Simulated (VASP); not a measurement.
# KAuF3 (Pm-3m) in VASP: further runs

Runs on KAuF3. Level: PBEsol. Tasks: single point.

Everything below comes from runs of VASP 6.6.1. Logs are shortened: lines on timing, memory, paths and dates and some standing lists are left out, and cuts for length are marked.

## Step 1: The cell of the first run

Symmetry: Pm-3m, No. 221, cubic system. Conventional cell: a = 4.330 Å, b = 4.330 Å, c = 4.330 Å, α = 90.00°, β = 90.00°, γ = 90.00°. K (site symmetry m-3m) has 12 F at 3.06 Å and 8 Au at 3.75 Å within 4.0 Å. Au (site symmetry m-3m) has 6 F at 2.16 Å within 2.9 Å. F (site symmetry 4/mmm) has 2 Au at 2.16 Å within 2.9 Å.

## Step 2: Single point, PBEsol

The input, INCAR:

```
PREC     = Accurate       # precision mode
ENCUT    = 520            # plane-wave cutoff, eV
EDIFF    = 1E-6           # SCF threshold, eV
ISMEAR   = -1             # smearing method
SIGMA    = 0.1            # smearing width, eV
LREAL    = F              # projectors in reciprocal space
LASPH    = T              # aspherical terms in the spheres
NELM     = 80             # most SCF steps
ALGO     = Normal         # electronic algorithm
ISIF     = 2              # what is computed and relaxed
LWAVE    = F              # write WAVECAR
LCHARG   = F              # write CHGCAR
GGA      = PS             # functional
NBANDS   = 28             # bands
```

The input, KPOINTS:

```
Automatic mesh
0
Gamma
  5 5 5
```

The input, POSCAR:

```
KAuF3
1.0
    4.3296405963      0.0000000000      0.0000000000
    0.0000000000      4.3296405963      0.0000000000
    0.0000000000      0.0000000000      4.3296405963
K Au F
1 1 3
Direct
    0.5000000000      0.5000000000      0.5000000000
    0.0000000000      0.0000000000      0.0000000000
    0.5000000000      0.0000000000      0.0000000000
    0.0000000000      0.0000000000      0.5000000000
    0.0000000000      0.5000000000      0.0000000000
```

Potentials or basis: VASP PAW PBE potentials, release 64 (K_sv, Au, F).

Command:

```bash
$ cat potpaw_PBE.64/K_sv/POTCAR potpaw_PBE.64/Au/POTCAR potpaw_PBE.64/F/POTCAR > POTCAR
$ mpirun -np 1 vasp_std > vasp.out
```

OUTCAR:

```text
PREC = Accurate
   ENCUT = 520
   EDIFF = 1E-6
   ISMEAR = -1
   LREAL = F
   LASPH = T
   NELM = 80
   ISIF = 2
   GGA = PS

 ion  position               nearest neighbor table
   1  0.500  0.500  0.500-
   2  0.000  0.000  0.000-   3 2.16   4 2.16   5 2.16   4 2.16   5 2.16   3 2.16
   3  0.500  0.000  0.000-   2 2.16   2 2.16
   4  0.000  0.000  0.500-   2 2.16   2 2.16
   5  0.000  0.500  0.000-   2 2.16   2 2.16

  LATTYP: Found a simple cubic cell.
 ALAT       =     4.3296405963

  Lattice vectors:

 A1 = (   4.3296405963,   0.0000000000,   0.0000000000)
 A2 = (   0.0000000000,   4.3296405963,   0.0000000000)
 A3 = (   0.0000000000,   0.0000000000,   4.3296405963)

Analysis of symmetry for initial positions (statically):
=====================================================================
 Subroutine PRICEL returns:
 Original cell was already a primitive cell.

 Routine SETGRP: Setting up the symmetry group for a
 simple cubic supercell.

 Subroutine GETGRP returns: Found 48 space group operations
 (whereof 48 operations were pure point group operations)
 out of a pool of 48 trial point group operations.

The static configuration has the point symmetry O_h .

Analysis of symmetry for dynamics (positions and initial velocities):
=====================================================================
 Subroutine PRICEL returns:
 Original cell was already a primitive cell.

 Routine SETGRP: Setting up the symmetry group for a
 simple cubic supercell.

 Subroutine GETGRP returns: Found 48 space group operations
 (whereof 48 operations were pure point group operations)
 out of a pool of 48 trial point group operations.

The dynamic configuration has the point symmetry O_h .

 Subroutine INISYM returns: Found 48 space group operations
 (whereof 48 operations are pure point group operations),
 and found     1 'primitive' translations

----------------------------------------------------------------------------------------

                                     Primitive cell

  volume of cell :      81.1625

  direct lattice vectors                    reciprocal lattice vectors
     4.329640596  0.000000000  0.000000000     0.230966053  0.000000000  0.000000000
     0.000000000  4.329640596  0.000000000     0.000000000  0.230966053  0.000000000
     0.000000000  0.000000000  4.329640596     0.000000000  0.000000000  0.230966053

  length of vectors
     4.329640596  4.329640596  4.329640596     0.230966053  0.230966053  0.230966053

  position of ions in fractional coordinates (direct lattice)
     0.500000000  0.500000000  0.500000000
     0.000000000  0.000000000  0.000000000
     0.500000000  0.000000000  0.000000000
     0.000000000  0.000000000  0.500000000
     0.000000000  0.500000000  0.000000000

  ion indices of the primitive-cell ions
   primitive index   ion index
                 1           1
                 2           2
                 3           3
                 4           4
                 5           5

----------------------------------------------------------------------------------------

 KPOINTS: Automatic mesh

Automatic generation of k-mesh.
 Grid dimensions read from file:
 generate k-points for:    5    5    5

 Generating k-lattice:

  Cartesian coordinates                     Fractional coordinates (reciprocal lattice)
     0.046193211  0.000000000  0.000000000     0.200000000  0.000000000  0.000000000
     0.000000000  0.046193211  0.000000000     0.000000000  0.200000000  0.000000000
     0.000000000  0.000000000  0.046193211     0.000000000  0.000000000  0.200000000

  Length of vectors
     0.046193211  0.046193211  0.046193211

  Shift w.r.t. Gamma in fractional coordinates (k-lattice)
     0.000000000  0.000000000  0.000000000

 Subroutine IBZKPT returns following result:
 ===========================================

 Found     10 irreducible k-points:

 Following reciprocal coordinates:
            Coordinates               Weight
  0.000000  0.000000  0.000000      1.000000
  0.200000  0.000000  0.000000      6.000000
  0.400000  0.000000  0.000000      6.000000
  0.200000  0.200000  0.000000     12.000000
  0.400000  0.200000  0.000000     24.000000
  0.400000  0.400000  0.000000     12.000000
  0.200000  0.200000  0.200000      8.000000
  0.400000  0.200000  0.200000     24.000000
  0.400000  0.400000  0.200000     24.000000
  0.400000  0.400000  0.400000      8.000000
   k-points           NKPTS =     10   k-points in BZ     NKDIM =     10   number of bands    NBANDS=     28
   number of dos      NEDOS =    301   number of ions     NIONS =      5
   total plane-waves  NPLWV =  32768
   dimension x,y,z NGX =    32 NGY =   32 NGZ =   32
   dimension x,y,z NGXF=    64 NGYF=   64 NGZF=   64
   ions per type =               1   1   3
   NGX,Y,Z   is equivalent  to a cutoff of  12.29, 12.29, 12.29 a.u.
   NGXF,Y,Z  is equivalent  to a cutoff of  24.57, 24.57, 24.57 a.u.
 SYSTEM =  unknown system
   PREC   = accura    normal or accurate (medium, high low for compatibility)
   ISTART =      0    job   : 0-new  1-cont  2-samecut
   ICHARG =      2    charge: 1-file 2-atom 10-const
   ISPIN  =      1    spin polarized calculation?
   LNONCOLLINEAR =      F non collinear calculations
   LSORBIT =      F    spin-orbit coupling
   LASPH  =      T    aspherical Exc in radial PAW
   ENCUT  =  520.0 eV  38.22 Ry    6.18 a.u.   8.05  8.05  8.05*2*pi/ulx,y,z
   NELM   =     80;   NELMIN=  2; NELMDL= -5     # of ELM steps
   EDIFF  = 0.1E-05   stopping-criterion for ELM
   LREAL  =      F    real-space projection
[... 7 lines left out ...]
   TEBEG  =    0.0;   TEEND  =   0.0 temperature during run
   PSTRESS=    0.0 pullay stress
   NELECT =      41.0000    total number of electrons
   NUPDOWN=      -1.0000    fix difference up-down
   EMIN   =  10.00;   EMAX   =-10.00  energy-range for DOS
   EFERMI =   0.00;   METHOD = LEGACY
   ISMEAR =    -1;   SIGMA  =   0.10  broadening in eV -4-tet -1-fermi 0-gaus
   EFERMI_NEDOS =   21; number of points for ismear=-14 and -15
   IALGO  =     38    algorithm
   IMIX   =      4    mixing-type and parameters
     AMIX     =   0.40;   BMIX     =  1.00
     AMIX_MAG =   1.60;   BMIX_MAG =  1.00
  volume/ion in A,a.u.               =      16.23       109.54
  Fermi-wavevector in a.u.,A,eV,Ry     =   1.303820  2.463862 23.129174  1.699946
  Thomas-Fermi vector in A             =   2.434797
   LORBIT       =      0    0 simple, 1 ext, 2 COOP (PROOUT), +10 PAW based schemes
   GGA     = PS    functional components
   LHFCALC =     F    Hartree Fock is set to
   AEXX    =    0.0000 exact exchange contribution
   IVDW    =     0    specifies the selected vdW correction
   LEPSILON=     F    determine dielectric tensor
   LRPA    =     F    only Hartree local field effects (RPA)
 non-spin polarized calculation
  energy-cutoff  :      520.00
  volume of cell :       81.16
 maximum number of plane-waves:      2203
   NGX = 17   NGY = 17   NGZ = 17

 number of electron      40.9999961 magnetization

 Free energy of the ion-electron system (eV)
  ---------------------------------------------------
  ext. energy  EPLUGINS =         0.00000000
  ---------------------------------------------------
  free energy    TOTEN  =       -18.87487514 eV

  energy without entropy =      -18.83951150  energy(sigma->0) =      -18.85719332

 E-fermi :   1.8603     XC(G=0):  -9.5280

 val. band max:        1.8081789807   @ k =   0.4000   0.2000   0.2000
 cond. band min:       2.5662529293   @ k =   0.0000   0.0000   0.0000
 fundamental gap:      0.7580739485
 Fermi energy:         1.8603263714

 k-point     1 :       0.0000    0.0000    0.0000
  band No.  band energies     occupation
      1     -27.5447      2.00000
      2     -21.4878      2.00000
      3     -21.1553      2.00000
      4     -21.1553      2.00000
      5     -11.0734      2.00000
      6     -11.0734      2.00000
[... 20 lines left out ...]
     27      10.4885      0.00000
     28      10.4885      0.00000

 k-point     2 :       0.2000    0.0000    0.0000
  band No.  band energies     occupation
      1     -27.5422      2.00000
      2     -21.4525      2.00000
      3     -21.1549      2.00000
      4     -21.1509      2.00000
      5     -11.0803      2.00000
      6     -11.0675      2.00000
[... 20 lines left out ...]
     27      10.2781      0.00000
     28      10.4712      0.00000

 k-point     3 :       0.4000    0.0000    0.0000
  band No.  band energies     occupation
      1     -27.5381      2.00000
      2     -21.4006      2.00000
      3     -21.1529      2.00000
      4     -21.1355      2.00000
      5     -11.0914      2.00000
      6     -11.0580      2.00000
[... 20 lines left out ...]
     27      10.2703      0.00000
     28      10.4429      0.00000

 k-point     4 :       0.2000    0.2000    0.0000
  band No.  band energies     occupation
      1     -27.5399      2.00000
      2     -21.4145      2.00000
      3     -21.1511      2.00000
      4     -21.1492      2.00000
      5     -11.0889      2.00000
      6     -11.0703      2.00000
[... 20 lines left out ...]
     27      10.2554      0.00000
     28      10.5302      0.00000

 k-point     5 :       0.4000    0.2000    0.0000
  band No.  band energies     occupation
      1     -27.5361      2.00000
      2     -21.3574      2.00000
      3     -21.1488      2.00000
      4     -21.1365      2.00000
      5     -11.1004      2.00000
      6     -11.0770      2.00000
[... 20 lines left out ...]
     27      10.4453      0.00000
     28      10.5060      0.00000

 k-point     6 :       0.4000    0.4000    0.0000
  band No.  band energies     occupation
      1     -27.5329      2.00000
      2     -21.2905      2.00000
      3     -21.1384      2.00000
      4     -21.1379      2.00000
      5     -11.1147      2.00000
      6     -11.1076      2.00000
[... 20 lines left out ...]
     27      10.5889      0.00000
     28      10.6556      0.00000

 k-point     7 :       0.2000    0.2000    0.2000
  band No.  band energies     occupation
      1     -27.5378      2.00000
      2     -21.3743      2.00000
      3     -21.1479      2.00000
      4     -21.1479      2.00000
      5     -11.0895      2.00000
      6     -11.0895      2.00000
[... 20 lines left out ...]
     27      10.1173      0.00000
     28      10.4245      0.00000

 k-point     8 :       0.4000    0.2000    0.2000
  band No.  band energies     occupation
      1     -27.5343      2.00000
      2     -21.3132      2.00000
      3     -21.1453      2.00000
      4     -21.1365      2.00000
      5     -11.1095      2.00000
      6     -11.0904      2.00000
[... 20 lines left out ...]
     27      10.3948      0.00000
     28      10.6508      0.00000

 k-point     9 :       0.4000    0.4000    0.2000
  band No.  band energies     occupation
      1     -27.5313      2.00000
      2     -21.2435      2.00000
      3     -21.1365      2.00000
      4     -21.1356      2.00000
      5     -11.1256      2.00000
      6     -11.1204      2.00000
[... 20 lines left out ...]
     27      10.6423      0.00000
     28      10.6575      0.00000

 k-point    10 :       0.4000    0.4000    0.4000
  band No.  band energies     occupation
      1     -27.5287      2.00000
      2     -21.1674      2.00000
      3     -21.1322      2.00000
      4     -21.1322      2.00000
      5     -11.1434      2.00000
      6     -11.1434      2.00000
[... 20 lines left out ...]
     27      10.7463      0.00000
     28      10.7463      0.00000

------------------------ aborting loop because EDIFF is reached ----------------------------------------

  FORCE on cell =-STRESS in cart. coord.  units (eV):
  Direction    XX          YY          ZZ          XY          YZ          ZX
  --------------------------------------------------------------------------------------
  -------------------------------------------------------------------------------------
  Total        1.7997525      1.7997525      1.7997525     -0.0000000     -0.0000000      0.0000000
  in kB       35.5277607     35.5277607     35.5277607     -0.0000000     -0.0000000      0.0000000
  external PRESSURE =      35.5277607 kB  Pullay stress =       0.0000000 kB

 VOLUME and BASIS-vectors are now :
 -----------------------------------------------------------------------------
  energy-cutoff  :      520.00
  volume of cell :       81.16
      direct lattice vectors                 reciprocal lattice vectors
     4.329640596  0.000000000  0.000000000     0.230966053  0.000000000  0.000000000
     0.000000000  4.329640596  0.000000000     0.000000000  0.230966053  0.000000000
     0.000000000  0.000000000  4.329640596     0.000000000  0.000000000  0.230966053

 POSITION                                       TOTAL-FORCE (eV/Angst)
 -----------------------------------------------------------------------------------
      2.16482      2.16482      2.16482         0.000000      0.000000      0.000000
      0.00000      0.00000      0.00000         0.000000      0.000000      0.000000
      2.16482      0.00000      0.00000         0.000000      0.000000      0.000000
      0.00000      0.00000      2.16482         0.000000      0.000000      0.000000
      0.00000      2.16482      0.00000         0.000000      0.000000      0.000000
 -----------------------------------------------------------------------------------
    total drift:                                0.000000      0.000000     -0.000000

  FREE ENERGIE OF THE ION-ELECTRON SYSTEM (eV)
  ---------------------------------------------------
  free  energy   TOTEN  =       -18.8748751426 eV

  energy  without entropy=      -18.8395115016  energy(sigma->0) =      -18.85719332
```

It took 13 s on 1 thread of Intel Xeon Platinum 8375C at 2.90GHz (Ice Lake), shared host; peak memory 0.18 GiB.

Results:

```
Free energy : -18.8749 eV
Pressure    : 3.6 GPa
```

Caveat: the PAW data sets were made with another functional, which shifts forces and pressure a little; spin-orbit coupling is left out, which moves the levels of the heavy elements; an odd number of electrons without spin polarisation forces a metal; a magnetic or distorted state may lie lower.

## Step 3: Single point, PBEsol

This run uses another cell than the first one, of 17.59 Å³/atom, 1.083 times its volume.

The input, INCAR:

```
SYSTEM = KAuF3
  ALGO = Normal
  EDIFF = 1E-6
  ENCUT = 520
  GGA = PS
  ISIF = 2
  ISMEAR = -1
  LASPH = .True.
  LCHARG = .True.
  LELF = .True.
  LREAL = .False.
  LVHAR = .True.
  LWAVE = .False.
  NBANDS = 28
  NELM = 80
  PREC = Accurate
  SIGMA = 0.1
```

The input, KPOINTS:

```
k-points
0
Gamma
  5 5 5
  0 0 0
```

Edit POSCAR of step 2 so:

```diff
@@ -2,5 +2,5 @@
 1.0
-    4.3296405963      0.0000000000      0.0000000000
-    0.0000000000      4.3296405963      0.0000000000
-    0.0000000000      0.0000000000      4.3296405963
+    4.4467141847      0.0000000000      0.0000000000
+    0.0000000000      4.4467141847      0.0000000000
+    0.0000000000      0.0000000000      4.4467141847
 K Au F
```

Potentials or basis: VASP PAW PBE potentials, release 64 (K_sv, Au, F).

Command:

```bash
$ cat potpaw_PBE.64/K_sv/POTCAR potpaw_PBE.64/Au/POTCAR potpaw_PBE.64/F/POTCAR > POTCAR
$ mpirun -np 1 vasp_std > vasp.out
```

OUTCAR:

```text
SYSTEM = KAuF3
   EDIFF = 1E-6
   ENCUT = 520
   GGA = PS
   ISIF = 2
   ISMEAR = -1
   LASPH = .True.
   LREAL = .False.
   NELM = 80
   PREC = Accurate

 ion  position               nearest neighbor table
   1  0.500  0.500  0.500-
   2  0.000  0.000  0.000-   3 2.22   4 2.22   5 2.22   4 2.22   5 2.22   3 2.22
   3  0.500  0.000  0.000-   2 2.22   2 2.22
   4  0.000  0.000  0.500-   2 2.22   2 2.22
   5  0.000  0.500  0.000-   2 2.22   2 2.22

  LATTYP: Found a simple cubic cell.
[... 494 lines left out ...]
  --------------------------------------------------------------------------------------
  -------------------------------------------------------------------------------------
  Total       -1.2338418     -1.2338418     -1.2338418     -0.0000000      0.0000000      0.0000000
  in kB      -22.4829041    -22.4829041    -22.4829041     -0.0000000      0.0000000      0.0000000
  external PRESSURE =     -22.4829041 kB  Pullay stress =       0.0000000 kB

 VOLUME and BASIS-vectors are now :
 -----------------------------------------------------------------------------
  energy-cutoff  :      520.00
  volume of cell :       87.93
      direct lattice vectors                 reciprocal lattice vectors
     4.446714185  0.000000000  0.000000000     0.224885153  0.000000000  0.000000000
     0.000000000  4.446714185  0.000000000     0.000000000  0.224885153  0.000000000
     0.000000000  0.000000000  4.446714185     0.000000000  0.000000000  0.224885153

 POSITION                                       TOTAL-FORCE (eV/Angst)
 -----------------------------------------------------------------------------------
      2.22336      2.22336      2.22336         0.000000      0.000000      0.000000
      0.00000      0.00000      0.00000         0.000000      0.000000      0.000000
      2.22336      0.00000      0.00000         0.000000      0.000000      0.000000
      0.00000      0.00000      2.22336         0.000000      0.000000      0.000000
      0.00000      2.22336      0.00000         0.000000      0.000000      0.000000
 -----------------------------------------------------------------------------------
    total drift:                                0.000000      0.000000     -0.000000

  FREE ENERGIE OF THE ION-ELECTRON SYSTEM (eV)
  ---------------------------------------------------
  free  energy   TOTEN  =       -18.9048108831 eV

  energy  without entropy=      -18.8680675644  energy(sigma->0) =      -18.88643922
```

OSZICAR:

```text
N       E                     dE             d eps       ncg     rms          rms(c)
DAV:   1     0.301489880499E+03    0.30149E+03   -0.21656E+04   576   0.136E+03
DAV:   2    -0.267460982885E+01   -0.30416E+03   -0.29680E+03   664   0.360E+02
DAV:   3    -0.209228435149E+02   -0.18248E+02   -0.18107E+02   760   0.840E+01
DAV:   4    -0.215712986373E+02   -0.64846E+00   -0.64666E+00   876   0.968E+00
DAV:   5    -0.215749213971E+02   -0.36228E-02   -0.36224E-02   696   0.702E-01    0.140E+01
DAV:   6    -0.190464583761E+02    0.25285E+01   -0.10637E+01   620   0.239E+01    0.118E+01
DAV:   7    -0.189458341640E+02    0.10062E+00   -0.72818E-01   628   0.680E+00    0.806E+00
DAV:   8    -0.189224204215E+02    0.23414E-01   -0.31149E-01   660   0.424E+00    0.199E+00
DAV:   9    -0.189048687769E+02    0.17552E-01   -0.54423E-02   680   0.159E+00    0.268E-01
DAV:  10    -0.189045723462E+02    0.29643E-03   -0.30803E-03   704   0.406E-01    0.746E-02
DAV:  11    -0.189047780407E+02   -0.20569E-03   -0.26994E-04   752   0.113E-01    0.288E-02
DAV:  12    -0.189048109714E+02   -0.32931E-04   -0.62098E-05   652   0.582E-02    0.855E-03
DAV:  13    -0.189048108831E+02    0.88357E-07   -0.52035E-06   672   0.185E-02
   1 F= -.18904811E+02 E0= -.18886439E+02  d E =-.367433E-01
```

It took 20 s on 1 thread of Intel Xeon Platinum 8375C at 2.90GHz (Ice Lake), shared host; peak memory 0.21 GiB.

What came out:

* Free energy: -18.9048 eV
* Pressure: -2.2 GPa

Levels at points of the mesh, in eV from the Fermi level:
```csv
k point,band 18,band 19,band 20,band 21,band 22,band 23,band 24,band 25
"(0.00, 0.00, 0.00)",-2.82,-2.82,-2.18,-2.18,0.79,6.58,6.77,6.77
```

Caveat: the PAW data sets were made with another functional, which shifts forces and pressure a little; spin-orbit coupling is left out, which moves the levels of the heavy elements; an odd number of electrons without spin polarisation forces a metal; a magnetic or distorted state may lie lower.

[end of part 1 of 2]
